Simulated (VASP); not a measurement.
# LiF, energy along a vibration (SMASS = -2): which settings are enough?

LiF, Pm-3m (no. 221), atoms displaced along the mode, 2 atoms in the cell. PBE, energy along a line of displacements; PAW potentials F, Li_sv (PBE set). VASP 6.6.1.

Wanted: harmonic frequency within 1 %.

Space group without the displacement: Pm-3m (no. 221); Mode: optical mode at Gamma along [111].

POSCAR of the starting run:
```
LiF
1.0
    2.5595330000      0.0000000000      0.0000000000
    0.0000000000      2.5595330000      0.0000000000
    0.0000000000      0.0000000000      2.5595330000
F Li
1 1
Direct
    0.4951718043      0.4951718043      0.4951718043
    0.0132172922      0.0132172922      0.0132172922

    0.0030894815   0.0030894815   0.0030894815
   -0.0084575239  -0.0084575239  -0.0084575239
```

The series start from k mesh: 6 × 6 × 6; Cutoff (eV): 650; Step along the mode (Å): 0.02; Precision and projection: Accurate, reciprocal space. Each series keeps the choices made before it, and each single choice may use up half of a tolerance.

## k mesh

| k mesh | Harmonic frequency (THz) | Time (s) |
|---|---|---|
| 3 × 3 × 3 | -4.562 | 7.7 |
| 4 × 4 × 4 | -4.379 | 13 |
| 5 × 5 × 5 | -4.371 | 18 |
| 6 × 6 × 6 | -4.346 | 23 |
| 8 × 8 × 8 | -4.334 | 55 |
| 9 × 9 × 9 (reference) | -4.344 | 60 |

Chosen: 6 × 6 × 6, the loosest value from which every tighter one stays within half of the tolerance.

## Cutoff (eV)

| Cutoff (eV) | Harmonic frequency (THz) | Time (s) |
|---|---|---|
| 350 | 5.416 | 8.5 |
| 430 | -4.508 | 16 |
| 500 | -4.155 | 19 |
| 580 | -4.184 | 20 |
| 650 | -4.346 | 23 |
| 750 (reference) | -4.264 | 22 |

Chosen: 750; the next looser run already misses, so convergence isn't shown beyond this value.

## Step along the mode (Å)

| Step along the mode (Å) | Harmonic frequency (THz) | Time (s) |
|---|---|---|
| 0.08 | -4.423 | 27 |
| 0.04 | -4.33 | 24 |
| 0.02 | -4.264 | 22 |
| 0.01 (reference) | -4.306 | 20 |

Chosen: 0.01; the next looser run already misses, so convergence isn't shown beyond this value.

## Precision and projection

| Precision and projection | Harmonic frequency (THz) | Time (s) |
|---|---|---|
| Accurate, reciprocal space | -4.306 | 20 |
| Normal, reciprocal space | -4.137 | 16 |
| Normal, Auto | 9.146 | 20 |

Chosen: Accurate, reciprocal space; no other choice that stays within half of the tolerance saves 30 % of the time.

## All choices together

| Input | Harmonic frequency (THz) | Time (s) |
|---|---|---|
| defaults on a coarse mesh (naive) | -4.812 | 2.6 |
| chosen settings | -4.306 | 20 |
| reference settings throughout | -4.309 | 55 |

The chosen settings stay within the tolerance of the reference run, but the reference itself isn't shown to be converged in: Cutoff (eV), Step along the mode (Å).

## The input

INCAR:
```
ALGO = Normal ; EDIFF = 1E-7
ENCUT = 750 ; GGA = PE
IBRION = 0 ; ISMEAR = 0
ISYM = 0 ; IWAVPR = 11
KPAR = 2 ; LASPH = T
LCHARG = F ; LREAL = F
LWAVE = F ; NELMIN = 4
NSW = 9 ; POTIM = 1
PREC = Accurate ; SIGMA = 0.03
SMASS = -2
```

KPOINTS:
```
Automatic mesh
0
Gamma
  6 6 6
  0 0 0
```

POSCAR:
```
LiF
1.0
    2.5595330000      0.0000000000      0.0000000000
    0.0000000000      2.5595330000      0.0000000000
    0.0000000000      0.0000000000      2.5595330000
F Li
1 1
Direct
    0.4975859022      0.4975859022      0.4975859022
    0.0066086461      0.0066086461      0.0066086461

    0.0015447408   0.0015447408   0.0015447408
   -0.0042287619  -0.0042287619  -0.0042287619
```

Commands:
```
cat potpaw_PBE.64/F/POTCAR potpaw_PBE.64/Li_sv/POTCAR > POTCAR
mpirun -np 2 vasp_std > vasp.out
```

The chosen input took VASP 6.6.1 20 s on 2 cores (Intel Xeon Platinum 8375C @ 2.90GHz (Ice Lake)), a shared host.
